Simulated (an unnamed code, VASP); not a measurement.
# SnS in two plane-wave programs

One calculation is typed for both programs; each brings its own data sets. How far apart do they land? The cell is taken from a series of runs on this material, whose earlier steps may have relaxed, scaled, displaced or heated it; both programs get it as it stands.

Program: the unnamed code. Level of theory: plane waves, with VASP 6.6.1 beside it; PBEsol. Results are calculated unless marked as measured.

## Step 1: The starting structure

Symmetry: F-43m, No. 216, cubic system. Conventional cell: a = 6.421 Å, b = 6.421 Å, c = 6.421 Å, α = 90.00°, β = 90.00°, γ = 90.00°. Nearest to Sn lie 4 S at 2.78 Å. Nearest to S lie 4 Sn at 2.78 Å. Farther neighbours and most contacts between anions are not listed.

As a file:

```cif
data_structure
_symmetry_space_group_name_H-M 'F-43m'
_symmetry_Int_Tables_number 216
_cell_length_a 6.4212
_cell_length_b 6.4212
_cell_length_c 6.4212
_cell_angle_alpha 90.000
_cell_angle_beta 90.000
_cell_angle_gamma 90.000
_cell_volume 264.76
loop_
_atom_site_label
_atom_site_type_symbol
_atom_site_symmetry_multiplicity
_atom_site_Wyckoff_symbol
_atom_site_fract_x
_atom_site_fract_y
_atom_site_fract_z
_atom_site_occupancy
Sn1 Sn 4 a 0.00000 0.00000 0.00000 1
S1 S 4 c 0.25000 0.25000 0.25000 1
```

## Step 2: VASP: relaxation of cell and atoms, PBEsol, pair 1

The relaxed volume is the usual yardstick between codes: in a stiff, nearly cubic crystal its relative difference is about their pressure difference at one cell divided by the bulk modulus.

Lines of VASP's logs that name or quote its potential files are left out.

INCAR

```
SYSTEM = SnS
PREC = Accurate
ENCUT = 500
EDIFF = 1E-07
NELM = 120
ISMEAR = 0
SIGMA = 0.1
LREAL = .FALSE.
ALGO = Normal
GGA = PS
NBANDS = 16
LORBIT = 11
LWAVE = .FALSE.
LCHARG = .FALSE.
ISIF = 3
IBRION = 2
NSW = 80
EDIFFG = -0.005
LASPH = .TRUE.
GGA_COMPAT = .FALSE.
NELMIN = 4
KPAR = 2
```

POSCAR

```
SnS
1.0
    0.0000000000      3.2106120000      3.2106120000
    3.2106120000      0.0000000000      3.2106120000
    3.2106120000      3.2106120000      0.0000000000
Sn S
1 1
Direct
    0.0000000000      0.0000000000      0.0000000000
    0.7500000000      0.7500000000      0.7500000000
```

KPOINTS

```
Automatic mesh
0
Gamma
12 12 12
0 0 0
```

PAW data sets: Sn_d and S (PBE family, release 64).

Run with:

```sh
mpirun -np 2 vasp_std
```

Numbers of over 12 decimals in the logs are rounded to 6 here.

Output:

```text
[banner, memory and clock lines left out]
running    2 mpi-ranks, on    1 nodes
 distrk:  each k-point on    1 cores,    2 groups
 distr:  one band on    1 cores,    1 groups

 POSCAR found type information on POSCAR SnS
 POSCAR found :  2 types and       2 ions
|                                                                             |
|               ----> ADVICE to this user running VASP <----                  |
|                                                                             |
|     You enforced a specific xc type in the INCAR file but a different       |
|     [... a line on the potential file left out ...]
|     I HOPE YOU KNOW WHAT YOU ARE DOING!                                     |
|                                                                             |

 LDA part: xc-table for (Slater+PW92), standard interpolation
 POSCAR, INCAR and KPOINTS ok, starting setup
 FFT: planning ... GRIDC
 FFT: planning ... GRID_SOFT
 FFT: planning ... GRID
 WAVECAR not read
 entering main loop
       N       E                     dE             d eps       ncg     rms          rms(c)
DAV:   1     0.130801001342E+03    0.13080E+03   -0.96628E+03  2328   0.140E+03
DAV:   2     0.373163504249E+01   -0.12707E+03   -0.12385E+03  2472   0.347E+02
DAV:   3    -0.897758251127E+01   -0.12709E+02   -0.12622E+02  3008   0.984E+01
DAV:   4    -0.930083674590E+01   -0.32325E+00   -0.32317E+00  2792   0.181E+01
DAV:   5    -0.931281219738E+01   -0.11975E-01   -0.11975E-01  3512   0.311E+00    0.630E+00
DAV:   6    -0.885255741657E+01    0.46025E+00   -0.14572E+00  3520   0.657E+00    0.436E+00
DAV:   7    -0.884882838348E+01    0.37290E-02   -0.10825E-01  2768   0.158E+00    0.207E+00
DAV:   8    -0.884734596526E+01    0.14824E-02   -0.11340E-02  2896   0.974E-01    0.192E-01
DAV:   9    -0.884743566514E+01   -0.89700E-04   -0.29878E-03  3144   0.341E-01    0.116E-01
DAV:  10    -0.884778593691E+01   -0.35027E-03   -0.55052E-04  2872   0.136E-01    0.333E-02
DAV:  11    -0.884781904955E+01   -0.33113E-04   -0.67927E-05  3128   0.513E-02    0.124E-02
DAV:  12    -0.884782488490E+01   -0.58353E-05   -0.13282E-05  2808   0.394E-02    0.738E-03
DAV:  13    -0.884782535361E+01   -0.46872E-06   -0.16180E-06  3336   0.698E-03    0.333E-03
DAV:  14    -0.884782535200E+01    0.16153E-08   -0.43407E-07  2608   0.497E-03
   1 F= -.88478254E+01 E0= -.88472274E+01  d E =-.884783E+01
 curvature:   0.00 expect dE= 0.000E+00 dE for cont linesearch  0.000E+00
 trial: gam= 0.00000 g(F)=  0.127E-46 g(S)=  0.617E-04 ort = 0.000E+00 (trialstep = 0.100E+01)
 search vector abs. value=  0.617E-04
 bond charge predicted
       N       E                     dE             d eps       ncg     rms          rms(c)
DAV:   1    -0.884866058532E+01   -0.83523E-03   -0.16712E-02  2912   0.190E+00    0.171E-01
DAV:   2    -0.884799075320E+01    0.66983E-03   -0.13088E-03  2984   0.485E-01    0.654E-02
DAV:   3    -0.884786015840E+01    0.13059E-03   -0.33060E-04  3072   0.275E-01    0.162E-02
DAV:   4    -0.884785396051E+01    0.61979E-05   -0.20225E-05  3536   0.451E-02    0.531E-03
DAV:   5    -0.884785368552E+01    0.27499E-06   -0.93423E-07  2960   0.950E-03    0.227E-03
DAV:   6    -0.884785423448E+01   -0.54896E-06   -0.29035E-07  2896   0.564E-03    0.824E-04
DAV:   7    -0.884785410932E+01    0.12516E-06   -0.28869E-08  1280   0.145E-03    0.223E-04
DAV:   8    -0.884785404665E+01    0.62671E-07   -0.62281E-09  1272   0.698E-04
   2 F= -.88478540E+01 E0= -.88472298E+01  d E =-.286947E-04
 trial-energy change:   -0.000029  1 .order   -0.000028   -0.000062    0.000006
 step:   0.9164(harm=  0.9105)  dis= 0.00000  next Energy=    -8.847854 (dE=-0.289E-04)
 reached required accuracy - stopping structural energy minimisation
```

Parts of OUTCAR (step 2):

```text
ion  position               nearest neighbor table
   1  0.000  0.000  0.000-   2 2.78   2 2.78   2 2.78   2 2.78
   2  0.750  0.750  0.750-   1 2.78   1 2.78   1 2.78   1 2.78

  LATTYP: Found a face centered cubic cell.
 ALAT       =     6.4212240000

 Subroutine GETGRP returns: Found 24 space group operations
 (whereof 24 operations were pure point group operations)

The static configuration has the point symmetry T_d .

 Found     72 irreducible k-points:

   k-points           NKPTS =     72   k-points in BZ     NKDIM =     72   number of bands    NBANDS=     16

   dimension x,y,z NGX =    36 NGY =   36 NGZ =   36
   dimension x,y,z NGXF=    72 NGYF=   72 NGZF=   72

   ENCUT  =  500.0 eV  36.75 Ry    6.06 a.u.   8.28  8.28  8.28*2*pi/ulx,y,z

   NELECT =      20.0000    total number of electrons

 k-points in reciprocal lattice and weights: Automatic mesh
   0.00000000  0.00000000  0.00000000       0.001
   0.08333333  0.00000000  0.00000000       0.005
   0.16666667  0.00000000  0.00000000       0.005
   0.25000000  0.00000000  0.00000000       0.005
   0.33333333  0.00000000  0.00000000       0.005
   0.41666667  0.00000000  0.00000000       0.005
   0.50000000  0.00000000  0.00000000       0.002
   0.08333333  0.08333333  0.00000000       0.003
   0.16666667  0.08333333  0.00000000       0.014
[...]
-0.33333333  0.50000000  0.16666667       0.007
  -0.25000000  0.50000000  0.25000000       0.003

 average (electrostatic) potential at core
       1-103.2337       2 -87.7939

 E-fermi :   3.8013

 k-point     1 :       0.0000    0.0000    0.0000
  band No.  band energies     occupation
    ...
      6      -9.5319      2.00000
      7      -1.1394      2.00000
      8       1.2068      2.00000
      9       1.2068      2.00000
     10       1.2068      2.00000
     11       5.5136      0.00000
     12       5.5136      0.00000
     13       5.5136      0.00000
     14       9.0971      0.00000
     15      11.4758      0.00000
    ...

 k-point     2 :       0.0833    0.0000    0.0000
  band No.  band energies     occupation
    ...
      6      -9.4969      2.00000
      7      -1.3723      2.00000
      8       1.1653      2.00000
      9       1.1653      2.00000
     10       1.3519      2.00000
     11       5.4580      0.00000
     12       5.5882      0.00000
     13       5.5882      0.00000
     14       9.4164      0.00000
     15      11.1755      0.00000
    ...

 k-point     3 :       0.1667    0.0000    0.0000
  band No.  band energies     occupation
    ...
      6      -9.3973      2.00000
      7      -1.8996      2.00000
      8       1.0586      2.00000
      9       1.0586      2.00000
     10       1.5968      2.00000
     11       5.4637      0.00000
     12       5.7747      0.00000
     13       5.7747      0.00000
     14      10.0988      0.00000
     15      10.8123      0.00000
    ...

  Total        0.0028696      0.0028696      0.0028696      0.0000000      0.0000000      0.0000000
  in kB        0.0696068      0.0696068      0.0696068      0.0000000      0.0000000      0.0000000
  external PRESSURE =       0.0696068 kB  Pullay stress =       0.0000000 kB

  energy-cutoff  :      500.00
  volume of cell :       66.05
      direct lattice vectors                 reciprocal lattice vectors
     0.000000000  3.208350427  3.208350427    -0.155843326  0.155843326  0.155843326
     3.208350427  0.000000000  3.208350427     0.155843326 -0.155843326  0.155843326
     3.208350427  3.208350427  0.000000000     0.155843326  0.155843326 -0.155843326

 POSITION                                       TOTAL-FORCE (eV/Angst)
 -----------------------------------------------------------------------------------
      0.00000      0.00000      0.00000         0.000000      0.000000      0.000000
      4.81253      4.81253      4.81253        -0.000000     -0.000000     -0.000000
 -----------------------------------------------------------------------------------
    total drift:                                0.000000      0.000000      0.000000

  FREE ENERGIE OF THE ION-ELECTRON SYSTEM (eV)
  ---------------------------------------------------
  free  energy   TOTEN  =        -8.8478540466 eV

  energy  without entropy=       -8.8466054982  energy(sigma->0) =       -8.84722977

 reached required accuracy - stopping structural energy minimisation

 total charge
# of ion       s       p       d       tot
------------------------------------------
    1        1.413   0.660   9.982  12.055
    2        1.368   2.286   0.000   3.653
--------------------------------------------------
tot          2.780   2.946   9.982  15.708

[... 3 further parts left out ...]
```

CONTCAR:

```
SnS
   1.00000000000000
     0.0000000000000000    3.2083504269234062    3.2083504269234062
     3.2083504269234062    0.0000000000000000    3.2083504269234062
     3.2083504269234062    3.2083504269234062    0.0000000000000000
  Sn              S
     1     1
Direct
     0.0000000000000000    0.0000000000000000    0.0000000000000000
     0.7500000000000000    0.7500000000000000    0.7500000000000000
```

## Step 3: unnamed code: relaxation of cell and atoms, PBEsol, pair 1

The unnamed code runs on its PAW soft_1 files.

The same cell, functional, mesh and smearing now go to the unnamed code, which takes its cutoff from its data sets.

input.yaml

```yaml
crystal:
  lattice:
    - [0.0, 3.2106124537, 3.2106124537]
    - [3.2106124537, 0.0, 3.2106124537]
    - [3.2106124537, 3.2106124537, 0.0]
  atoms:
    - { symbol: Sn, position: [0.0, 0.0, 0.0] }
    - { symbol: S, position: [0.75, 0.75, 0.75] }
kpoints:
  mp_grid: { grid: [12, 12, 12] }
hamiltonian:
  xc: pbesol
  pseudopotentials: { kind: paw, paw: { folder: soft_1 }, xc_functional: pbe }
scf:
  occupations: { method: gaussian, width: 0.1 }
output:
  forces: true
  stress: true
  eigenvalues: true
relax:
  adjacent_minimum: "off"
  f_tol: 0.005
  max_steps: 80
  cell: { stress_tol: 0.05 }
```

Run with:

```sh
dft run input.yaml --threads 4 --pin off --max-ram 10240MiB --backend cpu --events-out ev --progress --plain --runs-dir out
```

Output:

```text
Engine: dft, x86_64-unknown-linux-gnu
Pseudopotentials: kind: paw
Pseudopotential: Sn, paw, valence charge 14, recommended cutoff 420 eV (normal), soft_1/Sn.paw
Pseudopotential: S, paw, valence charge 6, recommended cutoff 420 eV (normal), soft_1/S.paw
Functional definition: PBEsol
  exchange = pbesol_x
  correlation = pbesol_c
Crystal: 2 atoms, lattice volume = 66.190 Å³
Basis set: ecut = 420 eV, 1291 PW (Γ), exchange–correlation on 64×64×64 points (8 copies of the dense FFT grid, shifted against one another)
Bands: 14, of which v1, the nominal top of the filled ones, is band 10 counted from 1 (9 counted from 0)
Symmetry: 24 space group operations
Space group: F-43m (ITA 216), of the structure as read, at distance tolerance 4.0e-5 Å
k-points: 72 of 1728 (time reversal used)
Non-local potential: Sn, projectors of the file, l = 0: 2, l = 1: 2, l = 2: 2, l = 3: 1
Non-local potential: S, projectors of the file, l = 0: 2, l = 1: 2, l = 2: 1
PAW form: soft (Blöchl's): semilocal exchange-correlation on the pseudo side does not see the compensation charge
PAW frozen core: Sn, regenerated for the run's functional, and the local potential with it (the file was generated under x = pbe(κ = 0.804, μ = 0.219515), c = pbe(β = 0.066725))
PAW frozen core: S, regenerated for the run's functional, and the local potential with it (the file was generated under x = pbe(κ = 0.804, μ = 0.219515), c = pbe(β = 0.066725))
PAW one-centre angular grid: Sn, 590 points (default); XC on 64 Gauss nodes
PAW one-centre angular grid: S, 110 points (default); XC on 64 Gauss nodes
Initial density: superposition of atomic densities (chi_scale 0.1, normalization cell, long waves kept (reshape's long-wave potential 0.00 eV rms))
Initial wavefunctions: pseudopotential atomic-orbital guess
Functional: x = pbesol(κ = 0.804, μ = 0.123457), c = pbesol(β = 0.046)
SCF iter   1: F=—  HF=-6835.078905 eV  |F-HF|=—  |Δ(HF+E_count)|=         —  Δρ=1.84e-2  dr2=4.55e-1  ethr=3.10e-3  ⟨swp⟩=6.4  Hψ=6670  notcnv=0
preconditioner: auto → none  [insulator: Δε(μ)=0.229 eV  Ē_g=9.123 eV  σ=0.100 eV  W_gap=0.89  n_scr=14 (ndim 8)  ℏωp=14.4 eV  f_vac=0.022  D(μ)=0.02/eV (n_scr^D=0)  ε∞_Penn≈3.5]
SCF iter   2: F=—  HF=-6834.985982 eV  |F-HF|=—  |Δ(HF+E_count)|=   9.29e-2  Δρ=1.10e-2  dr2=9.98e-2  ethr=2.27e-3  ⟨swp⟩=2.6  Hψ=2042  notcnv=0
SCF iter   3: F=—  HF=-6834.967068 eV  |F-HF|=—  |Δ(HF+E_count)|=   1.89e-2  Δρ=4.19e-3  dr2=1.80e-2  ethr=4.99e-4  ⟨swp⟩=2.1  Hψ=1533  notcnv=0
SCF iter   4: F=—  HF=-6834.965607 eV  |F-HF|=—  |Δ(HF+E_count)|=   1.46e-3  Δρ=1.67e-3  dr2=2.55e-3  ethr=8.98e-5  ⟨swp⟩=1.2  Hψ=1108  notcnv=0
SCF iter   5: F=—  HF=-6834.965467 eV  |F-HF|=—  |Δ(HF+E_count)|=   1.40e-4  Δρ=3.36e-4  dr2=8.67e-5  ethr=1.28e-5  ⟨swp⟩=2.0  Hψ=1622  notcnv=0
SCF iter   6: F=—  HF=-6834.965488 eV  |F-HF|=—  |Δ(HF+E_count)|=   2.03e-5  Δρ=5.25e-5  dr2=3.55e-6  ethr=4.34e-7  ⟨swp⟩=2.9  Hψ=1739  notcnv=0
SCF iter   7: F=-6834.965488 eV  HF=-6834.965488 eV  |F-HF|=7.94e-9  |Δ(HF+E_count)|=   2.17e-7  Δρ=6.71e-6  dr2=4.26e-8  ethr=5.00e-10  ⟨swp⟩=6.6  Hψ=5943  notcnv=0
SCF 1 converged in 7 iterations: F = -6834.965488 eV  dr2 = 4.26e-8
  greatest PAW one-centre occupation: 0.992 electrons in one spin orbital (limit 2), on the Sn atom at site 0 (counted from 0), in its partial waves of l = 2
relax step   1: F+E_penalty+E_count = -6834.96548761 eV  Δ(F+E_penalty+E_count) = +0.000e0 eV  max|allowed force component| = 1.036e-15 eV/Å  Δτ_max = 0.0000 Å  P = -0.060 GPa  Ω = 66.190 Å³  (7 SCF iters, dr2 threshold 1.00e-7 eV, accepted)
[...]
relax step   2: F+E_penalty+E_count = -6834.96551460 eV  Δ(F+E_penalty+E_count) = -2.698e-5 eV  max|allowed force component| = 9.992e-16 eV/Å  Δτ_max = 0.0000 Å  P = +0.018 GPa  Ω = 66.051 Å³  energy of the carried Pulay correction = +8.564e-6 eV  (5 SCF iters, dr2 threshold 8.95e-9 eV, accepted)
[...]
relax step   3: F+E_penalty+E_count = -6834.96550628 eV  Δ(F+E_penalty+E_count) = +8.317e-6 eV  max|allowed force component| = 1.036e-15 eV/Å  Δτ_max = 0.0000 Å  P = +0.018 GPa  Ω = 66.051 Å³  stress off target by 1.77e-2 GPa  SCF on the basis re-selected at this cell (its energy is not comparable with the rows above)  (5 SCF iters)
basis re-selected at this cell: Δ(F+E_penalty+E_count) = +8.317e-6 eV, ΔP = -0.000 GPa vs the last step (what re-selecting the basis moved, of the pressure what is left beyond the Pulay correction that the steps carried, after the strain that the cell walked since its last selection, with what the two solves' SCF thresholds leave and, on support functions, any second-order correction that the steps lacked; it is no m [...]
SCF converged after 5 iterations
Free energy (F): -6834.965506 eV
Harris-Foulkes:  -6834.965506 eV  (|F-HF|=5.46e-12)
Internal energy: -6834.964261 eV  (E = F + TS)
E sigma→0 (E₀):  -6834.964884 eV
Entropy (-TS):   -0.001245 eV (-0.623 meV/atom)
Fermi energy:    5.340832 eV
--- Per-component energies (eV) ---
  E_band       = -165.304998
  E_kinetic    = 270.059632
  E_local      = -1564.111176  (includes V_loc(G=0)·N_el)
  E_nonlocal   = 182.287907
  E_hartree    = 718.860740
  E_xc         = -211.595815
  E_vxc        = -161.196372  (∫ρ·V_xc dr)
  E_paw        = -4886.144018  (= ΣΔE_a)
  E_vpaw       = -330.066587  (= ΣTr[D̂ρ^β])
  E_aug_tail   = 0.000288  (compensation charges beyond the density's cutoff)
  E_ewald      = -1344.668608
  E_core_change = 0.346789  (= ΣΔE_core)
  E_smearing   = -0.001245  (= −TS)
  E_closure    = -0.000000  (closes the sum)
  Σ components = -6834.965506   (vs F -6834.965506, Δ=0.00e0)
--- Forces (eV/Å), atoms counted from 1 ---
  atom   1  Sn     0.00000000    -0.00000000    -0.00000000
  atom   2  S     -0.00000000     0.00000000     0.00000000
  max |Σ_I F_I| component: 2.96e-16 eV/Å
--- Stress (GPa, compression-positive) ---
        0.017661       0.000000      -0.000000
       -0.000000       0.017661      -0.000000
       -0.000000       0.000000       0.017661
  P = ⅓ Tr σ = 0.0177 GPa (0.177 kbar)
--- Band table (eV; the first three rows and the last of 72) ---
  k-point 0: bands = [... 6 lower, 0.3991, 2.7481, 2.7481, 2.7481, 7.0511, 7.0511, 7.0511, 10.6387]
  k-point 1: bands = [... 6 lower, 0.1667, 2.7067, 2.7067, 2.8930, 6.9957, 7.1256, 7.1256, 10.9575]
  k-point 2: bands = [... 6 lower, -0.3599, 2.6000, 2.6000, 3.1374, 7.0016, 7.3118, 7.3118, 11.6387]
  k-point 71: bands = [... 6 lower, -2.2032, 1.1882, 1.2681, 5.3772, 7.3031, 7.3088, 9.6212, 10.5798]
--- Relaxed structure (2 steps of the walk, 2 accepted, 1 SCFs on fresh bases) ---
  F+E_penalty+E_count = -6834.96550628 eV   max|allowed force component| = 1.036e-15 eV/Å   (the final SCF, on the basis selected at the relaxed cell)
  cell:  # Å, volume = 66.0510 Å³
    - [0, 3.208360, 3.208360]
    - [3.208360, 0, 3.208360]
    - [3.208360, 3.208360, 0]
  atoms:
    - { symbol: Sn, position: [0, 0, 0] }
    - { symbol: S, position: [0.750000, 0.750000, 0.750000] }
```

The job ended after 1.8 s (4 threads of AMD EPYC 9B45 (Zen 5), shared host; peak memory 0.5 GiB).

## Step 4: Comparison

Known differences besides the potentials themselves: the cutoff is 420 eV in the unnamed code and 500 eV in VASP; the unnamed code makes its cores anew for this functional, VASP keeps those of its PBE data sets; the unnamed code adds a Pulay correction to the stress that steers its cell, VASP none. Total energies have different zeros and are not compared.

Both answers:

| quantity | unnamed code | VASP | difference |
| --- | --- | --- | --- |
| volume (Å³) | 66.05 | 66.05 | +0.00 % |
| edge a after relaxation, in the typed setting (Å) | 4.537 | 4.537 | +0.00 % |

(Part 1 of 2 ends here.)

[Lines on the potential files, build, host, timing and source positions are cut from VASP's logs without a mark.]

[Logs are printed without paths, hosts, clocks, repeated set-up lines and the standing remarks that a program may print on its own settings, such as how far it seeks lower states.]

[Hosts, paths, dates, database ids (printed as entryN), source tags and the programs' standing remarks are cut or masked in the printed files.]

[VASP runs that did not converge can be left out without a line of their own.]
